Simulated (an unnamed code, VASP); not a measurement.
# SiS2 in two plane-wave programs, part 2 of 3

Aim: how closely do two programs agree when they are given the same cell, functional and k mesh? Of the first pair: The structure shown is the start of the unnamed-code relaxation below; VASP solves that cell, so the two are compared at the walk's first step.

VASP 6.6.1 and the unnamed code.

So far: Set-up; the unnamed code: relaxation, PBEsol with D3(BJ).

### 3. VASP: single point, PBEsol with D3(BJ), start cell, pair 1

Level of this step: PBEsol with D3(BJ); plane waves and PAW (S, Si) (VASP).

The same cell, functional, mesh and smearing now go to VASP, with its own data sets.

Lines of VASP's logs that name or quote its potential files are left out.

The input, INCAR:

```
SYSTEM = SiS2
PREC = Accurate
ENCUT = 400
EDIFF = 1E-06
NELM = 120
ISMEAR = -1
SIGMA = 0.02
LREAL = .FALSE.
ALGO = Normal
GGA = PS
IVDW = 12
NBANDS = 88
LORBIT = 11
LWAVE = .FALSE.
LCHARG = .FALSE.
ISIF = 2
LASPH = .TRUE.
GGA_COMPAT = .FALSE.
EFERMI = MIDGAP
KPAR = 4
```

The input, POSCAR:

```
SiS2
1.0
    7.9468560000      0.0000000000      0.0000000000
    0.0000000000      5.8795710000      0.0000000000
    0.0000000000      0.0000000000     24.2503100000
S Si
16 8
Direct
    0.3535649822      0.3883965344      0.6907256031
    0.1464350178      0.8883966194      0.6907256031
    0.8967776691      0.4241603682      0.6853596923
    0.6032223309      0.9241604532      0.6853596923
    0.3967776691      0.0130436387      0.5715910436
    0.1032223309      0.5130437238      0.5715910436
    0.8535649822      0.0488076426      0.5662251328
    0.6464350178      0.5488075576      0.5662251328
    0.3535649822      0.6540955114      0.4337748672
    0.1464350178      0.1540954263      0.4337748672
    0.8967776691      0.6898593452      0.4284089564
    0.6032223309      0.1898594302      0.4284089564
    0.3967776691      0.2787426157      0.3146403077
    0.1032223309      0.7787427008      0.3146403077
    0.8535649822      0.3145066196      0.3092743969
    0.6464350178      0.8145065346      0.3092743969
    0.1354690459      0.5501921824      0.6584341396
    0.3645309541      0.0501920973      0.6584341396
    0.6354690459      0.8870119946      0.5985165963
    0.8645309541      0.3870120796      0.5985165963
    0.1354690459      0.8158911594      0.4014834037
    0.3645309541      0.3158910744      0.4014834037
    0.6354690459      0.1527109716      0.3415658604
    0.8645309541      0.6527110566      0.3415658604
```

The input, KPOINTS:

```
Automatic mesh
0
Gamma
4 4 1
0 0 0
```

Potentials, in the order of the species: S and Si (PBE family, release 64).

Command:

```
$ mpirun -np 4 vasp_std
```

Numbers of over 12 decimals in the logs are rounded to 6 here.

What it wrote:

```text
[banner, memory and clock lines left out]
running    4 mpi-ranks, on    1 nodes
 distrk:  each k-point on    1 cores,    4 groups
 distr:  one band on    1 cores,    1 groups

 POSCAR found type information on POSCAR S Si
 POSCAR found :  2 types and      24 ions
|                                                                             |
|               ----> ADVICE to this user running VASP <----                  |
|                                                                             |
|     You have a (more or less) 'large supercell' and for larger cells it     |
|     might be more efficient to use real-space projection operators.         |
|     Therefore, try LREAL= Auto in the INCAR file.                           |
|     Mind: For very accurate calculation, you might also keep the            |
|     reciprocal projection scheme (i.e. LREAL=.FALSE.).                      |
|                                                                             |

|                                                                             |
|               ----> ADVICE to this user running VASP <----                  |
|                                                                             |
|     You enforced a specific xc type in the INCAR file but a different       |
|     [... a line on the potential file left out ...]
|     I HOPE YOU KNOW WHAT YOU ARE DOING!                                     |
|                                                                             |

 LDA part: xc-table for (Slater+PW92), standard interpolation
 POSCAR, INCAR and KPOINTS ok, starting setup
 FFT: planning ... GRIDC
 FFT: planning ... GRID_SOFT
 FFT: planning ... GRID
 WAVECAR not read
 entering main loop
       N       E                     dE             d eps       ncg     rms          rms(c)
DAV:   1     0.811317619977E+03    0.81132E+03   -0.40183E+04  1632   0.912E+02
DAV:   2    -0.145516764671E+02   -0.82587E+03   -0.79622E+03  2248   0.203E+02
DAV:   3    -0.131432185728E+03   -0.11688E+03   -0.11579E+03  1960   0.799E+01
DAV:   4    -0.135495671488E+03   -0.40635E+01   -0.40441E+01  2048   0.175E+01
DAV:   5    -0.135662825085E+03   -0.16715E+00   -0.16700E+00  2208   0.331E+00    0.349E+01
DAV:   6    -0.132549654728E+03    0.31132E+01   -0.45761E+00  1920   0.491E+00    0.205E+01
DAV:   7    -0.132049386539E+03    0.50027E+00   -0.40906E+00  1920   0.465E+00    0.361E+00
DAV:   8    -0.131989308635E+03    0.60078E-01   -0.51863E-01  1856   0.192E+00    0.231E+00
DAV:   9    -0.131988467008E+03    0.84163E-03   -0.22724E-02  2024   0.442E-01    0.880E-01
DAV:  10    -0.131983674808E+03    0.47922E-02   -0.23629E-02  1808   0.374E-01    0.286E-01
DAV:  11    -0.131983949855E+03   -0.27505E-03   -0.29256E-03  1976   0.148E-01    0.220E-01
DAV:  12    -0.131984151072E+03   -0.20122E-03   -0.16440E-04  1912   0.365E-02    0.637E-02
DAV:  13    -0.131984525495E+03   -0.37442E-03   -0.49037E-04  1872   0.492E-02    0.120E-01
DAV:  14    -0.131984545652E+03   -0.20158E-04   -0.20589E-05  2000   0.128E-02    0.279E-02
[...]
DAV:  19    -0.131985085215E+03   -0.42468E-04   -0.73351E-07  1440   0.199E-03    0.371E-03
DAV:  20    -0.131985124261E+03   -0.39047E-04   -0.52387E-07  1272   0.148E-03    0.241E-03
DAV:  21    -0.131985206709E+03   -0.82447E-04   -0.35351E-06  1552   0.287E-03    0.112E-03
DAV:  22    -0.131985212363E+03   -0.56545E-05   -0.16164E-07  1376   0.900E-04    0.922E-04
DAV:  23    -0.131985222362E+03   -0.99985E-05   -0.32546E-07  1288   0.928E-04    0.165E-03
DAV:  24    -0.131985227526E+03   -0.51646E-05   -0.18776E-07  1336   0.655E-04    0.354E-04
DAV:  25    -0.131985229579E+03   -0.20530E-05   -0.78409E-08  1352   0.490E-04    0.226E-04
DAV:  26    -0.131985230316E+03   -0.73703E-06   -0.52411E-08  1256   0.334E-04
   1 F= -.13602770E+03 E0= -.13602770E+03  d E =0.000000E+00
```

Parts of OUTCAR (step 3):

```text
ion  position               nearest neighbor table
   1  0.354  0.388  0.691-  17 2.13  18 2.14
   2  0.146  0.888  0.691-  18 2.13  17 2.14
   3  0.897  0.424  0.685-  20 2.13  17 2.14
   4  0.603  0.924  0.685-  19 2.13  18 2.14
   5  0.397  0.013  0.572-  18 2.13  19 2.14
   6  0.103  0.513  0.572-  17 2.13  20 2.14
   7  0.854  0.049  0.566-  19 2.13  20 2.14
   8  0.646  0.549  0.566-  20 2.13  19 2.14
   9  0.354  0.654  0.434-  21 2.13  22 2.14
  10  0.146  0.154  0.434-  22 2.13  21 2.14
  11  0.897  0.690  0.428-  24 2.13  21 2.14
  12  0.603  0.190  0.428-  23 2.13  22 2.14
  13  0.397  0.279  0.315-  22 2.13  23 2.14
  14  0.103  0.779  0.315-  21 2.13  24 2.14
  15  0.854  0.315  0.309-  23 2.13  24 2.14
  16  0.646  0.815  0.309-  24 2.13  23 2.14
  17  0.135  0.550  0.658-   1 2.13   6 2.13   3 2.14   2 2.14  20 2.77
  18  0.365  0.050  0.658-   2 2.13   5 2.13   4 2.14   1 2.14  19 2.77
  19  0.635  0.887  0.599-   7 2.13   4 2.13   5 2.14   8 2.14  18 2.77
  20  0.865  0.387  0.599-   8 2.13   3 2.13   6 2.14   7 2.14  17 2.77
  21  0.135  0.816  0.401-   9 2.13  14 2.13  11 2.14  10 2.14  24 2.77
  22  0.365  0.316  0.401-  10 2.13  13 2.13  12 2.14   9 2.14  23 2.77
  23  0.635  0.153  0.342-  15 2.13  12 2.13  13 2.14  16 2.14  22 2.77
  24  0.865  0.653  0.342-  16 2.13  11 2.13  14 2.14  15 2.14  21 2.77

  LATTYP: Found a simple orthorhombic cell.
 ALAT       =     5.8795710000
 B/A-ratio  =     1.3516047344
 C/A-ratio  =     4.1245033013

 Subroutine GETGRP returns: Found  4 space group operations
 (whereof  1 operations were pure point group operations)

The static configuration has the point symmetry C_1 .
 The point group associated with its full space group is C_2h.

 Found      9 irreducible k-points:

   k-points           NKPTS =      9   k-points in BZ     NKDIM =      9   number of bands    NBANDS=     88

   dimension x,y,z NGX =    54 NGY =   40 NGZ =  160
   dimension x,y,z NGXF=   108 NGYF=   80 NGZF=  320

   ENCUT  =  400.0 eV  29.40 Ry    5.42 a.u.  12.96  9.59 39.55*2*pi/ulx,y,z

   NELECT =     128.0000    total number of electrons

 k-points in reciprocal lattice and weights: Automatic mesh
   0.00000000  0.00000000  0.00000000       0.062
   0.25000000  0.00000000  0.00000000       0.125
   0.50000000  0.00000000  0.00000000       0.062
   0.00000000  0.25000000  0.00000000       0.125
   0.25000000  0.25000000  0.00000000       0.250
   0.50000000  0.25000000  0.00000000       0.125
   0.00000000  0.50000000  0.00000000       0.062
   0.25000000  0.50000000  0.00000000       0.125
   0.50000000  0.50000000  0.00000000       0.062

 average (electrostatic) potential at core
       1 -92.4975       2 -92.4975       3 -92.4904       4 -92.4904       5 -92.4954
       6 -92.4954       7 -92.5077       8 -92.5077       9 -92.5077      10 -92.5077
      11 -92.4954      12 -92.4954      13 -92.4904      14 -92.4904      15 -92.4975
      16 -92.4975      17 -91.1000      18 -91.1000      19 -91.1043      20 -91.1043
      21 -91.1043      22 -91.1043      23 -91.1000      24 -91.1000

 E-fermi :  -0.5727

 k-point     1 :       0.0000    0.0000    0.0000
  band No.  band energies     occupation
    ...
     60      -2.5475      2.00000
     61      -2.5276      2.00000
     62      -2.5218      2.00000
     63      -2.4185      2.00000
     64      -2.4154      2.00000
     65       1.1126      0.00000
     66       1.2842      0.00000
     67       1.6456      0.00000
     68       1.7474      0.00000
     69       1.8103      0.00000
    ...

 k-point     2 :       0.2500    0.0000    0.0000
  band No.  band energies     occupation
    ...
     60      -2.6011      2.00000
     61      -2.5074      2.00000
     62      -2.5032      2.00000
     63      -2.4678      2.00000
     64      -2.4499      2.00000
     65       1.2659      0.00000
     66       1.4197      0.00000
     67       1.8972      0.00000
     68       1.9768      0.00000
     69       2.0287      0.00000
    ...

 k-point     3 :       0.5000    0.0000    0.0000
  band No.  band energies     occupation
    ...
     60      -2.8277      2.00000
     61      -2.4782      2.00000
     62      -2.4782      2.00000
     63      -2.4379      2.00000
     64      -2.4379      2.00000
     65       1.6442      0.00000
     66       1.6442      0.00000
     67       1.8378      0.00000
     68       1.8378      0.00000
     69       2.1469      0.00000
    ...

 Edisp (eV)   -4.04247

  Total      -2.72999    -4.91031    -0.43554     0.00000     0.35153     0.00000
  in kB      -3.86023    -6.94323    -0.61586     0.00000     0.49706     0.00000
  external pressure =       -3.81 kB  Pullay stress =        0.00 kB

  energy-cutoff  :      400.00
  volume of cell :     1133.07
      direct lattice vectors                 reciprocal lattice vectors
     7.946856000  0.000000000  0.000000000     0.125835928  0.000000000  0.000000000
     0.000000000  5.879571000  0.000000000     0.000000000  0.170080436  0.000000000
     0.000000000  0.000000000 24.250310000     0.000000000  0.000000000  0.041236586

 POSITION                                       TOTAL-FORCE (eV/Angst)
 -----------------------------------------------------------------------------------
      2.80973      2.28361     16.75031         0.114466      0.058855      0.050412
      1.16370      5.22339     16.75031        -0.114466      0.058855      0.050412
      7.12656      2.49388     16.62018        -0.101132     -0.020851      0.108142
      4.79372      5.43367     16.62018         0.101132     -0.020851      0.108142
      3.15314      0.07669     13.86126        -0.103332      0.014235     -0.189328
      0.82029      3.01648     13.86126         0.103332      0.014235     -0.189328
      6.78316      0.28697     13.73114         0.123608     -0.059925     -0.109137
      5.13713      3.22675     13.73114        -0.123608     -0.059925     -0.109137
      2.80973      3.84580     10.51917         0.123608      0.059925      0.109137
      1.16370      0.90601     10.51917        -0.123608      0.059925      0.109137
      7.12656      4.05608     10.38905        -0.103332     -0.014235      0.189328
      4.79372      1.11629     10.38905         0.103332     -0.014235      0.189328
      3.15314      1.63889      7.63013        -0.101132      0.020851     -0.108142
      0.82029      4.57867      7.63013         0.101132      0.020851     -0.108142
      6.78316      1.84916      7.50000         0.114466     -0.058855     -0.050412
      5.13713      4.78895      7.50000        -0.114466     -0.058855     -0.050412
      1.07655      3.23489     15.96723         0.007242     -0.026112     -0.089966
      2.89687      0.29511     15.96723        -0.007242     -0.026112     -0.089966
      5.04998      5.21525     14.51421         0.001351      0.033862      0.029117
      6.87030      2.27546     14.51421        -0.001351      0.033862      0.029117
      1.07655      4.79709      9.73610         0.001351     -0.033862     -0.029117
      2.89687      1.85730      9.73610        -0.001351     -0.033862     -0.029117
      5.04998      0.89788      8.28308         0.007242      0.026112      0.089966
      6.87030      3.83766      8.28308        -0.007242      0.026112      0.089966
 -----------------------------------------------------------------------------------
    total drift:                                0.000566      0.004152     -0.000128

  FREE ENERGIE OF THE ION-ELECTRON SYSTEM (eV)
  ---------------------------------------------------
  free  energy   TOTEN  =      -136.0276957186 eV

  energy  without entropy=     -136.0276957186  energy(sigma->0) =     -136.02769572

 total charge
# of ion       s       p       d       tot
------------------------------------------
    1        1.341   2.406   0.000   3.747
    2        1.341   2.406   0.000   3.747
    3        1.347   2.392   0.000   3.739
    4        1.347   2.392   0.000   3.739
    5        1.348   2.389   0.000   3.737
    6        1.348   2.389   0.000   3.737
    7        1.342   2.404   0.000   3.746
    8        1.342   2.404   0.000   3.746
    9        1.342   2.404   0.000   3.746
   10        1.342   2.404   0.000   3.746
   11        1.348   2.389   0.000   3.737
   12        1.348   2.389   0.000   3.737
   13        1.347   2.392   0.000   3.739
   14        1.347   2.392   0.000   3.739
   15        1.341   2.406   0.000   3.747
   16        1.341   2.406   0.000   3.747
   17        0.708   0.869   0.000   1.577
   18        0.708   0.869   0.000   1.577
   19        0.708   0.869   0.000   1.577
   20        0.708   0.869   0.000   1.577
   21        0.708   0.869   0.000   1.577
   22        0.708   0.869   0.000   1.577
   23        0.708   0.869   0.000   1.577
   24        0.708   0.869   0.000   1.577
--------------------------------------------------
tot         27.178  45.316   0.000  72.493

[... 3 further parts left out ...]
```

### 4. Side by side

Known differences besides the potentials themselves: the cutoff is 420 eV in the unnamed code and 400 eV in VASP; the unnamed code makes its cores anew for this functional, VASP keeps those of its PBE data sets. Total energies have different zeros and are not compared.

Forces on 7 of the 24 atoms, those with the largest forces and the largest differences (eV/Å; atoms numbered as in POSCAR):

| atom | unnamed code x, y, z | VASP x, y, z |
| --- | --- | --- |
| S5 | -0.107, 0.013, -0.201 | -0.103, 0.014, -0.189 |
| S6 | 0.107, 0.013, -0.201 | 0.103, 0.014, -0.189 |
| S8 | -0.129, -0.063, -0.116 | -0.124, -0.060, -0.109 |
| S9 | 0.129, 0.063, 0.116 | 0.124, 0.060, 0.109 |
| S10 | -0.129, 0.063, 0.116 | -0.124, 0.060, 0.109 |
| S11 | -0.107, -0.013, 0.201 | -0.103, -0.014, 0.189 |
| S12 | 0.107, -0.013, 0.201 | 0.103, -0.014, 0.189 |

The forces differ by 5.2 meV/Å r.m.s., which is 6.1 % of the r.m.s. force of 0.085 eV/Å (both taken over all components). Where the cell holds vacuum, a pressure given here is an average over it and none of the material.

### 5. The unnamed code: relaxation, PBEsol with D3(BJ)

This run makes the geometry at which the two programs are then compared.

The structure compared here is the end of the unnamed-code relaxation.

This is the run of step 2 again, met here at its other cell.

[end of part 2 of 3]

[Lines on the potential files, build, host, timing and source positions are cut from VASP's logs without a mark.]

[Logs are printed without paths, hosts, clocks, repeated set-up lines and the standing remarks that a program may print on its own settings, such as how far it seeks lower states.]

[Hosts, paths, dates, database ids (printed as entryN), source tags and the programs' standing remarks are cut or masked in the printed files.]

[VASP runs that did not converge can be left out without a line of their own.]
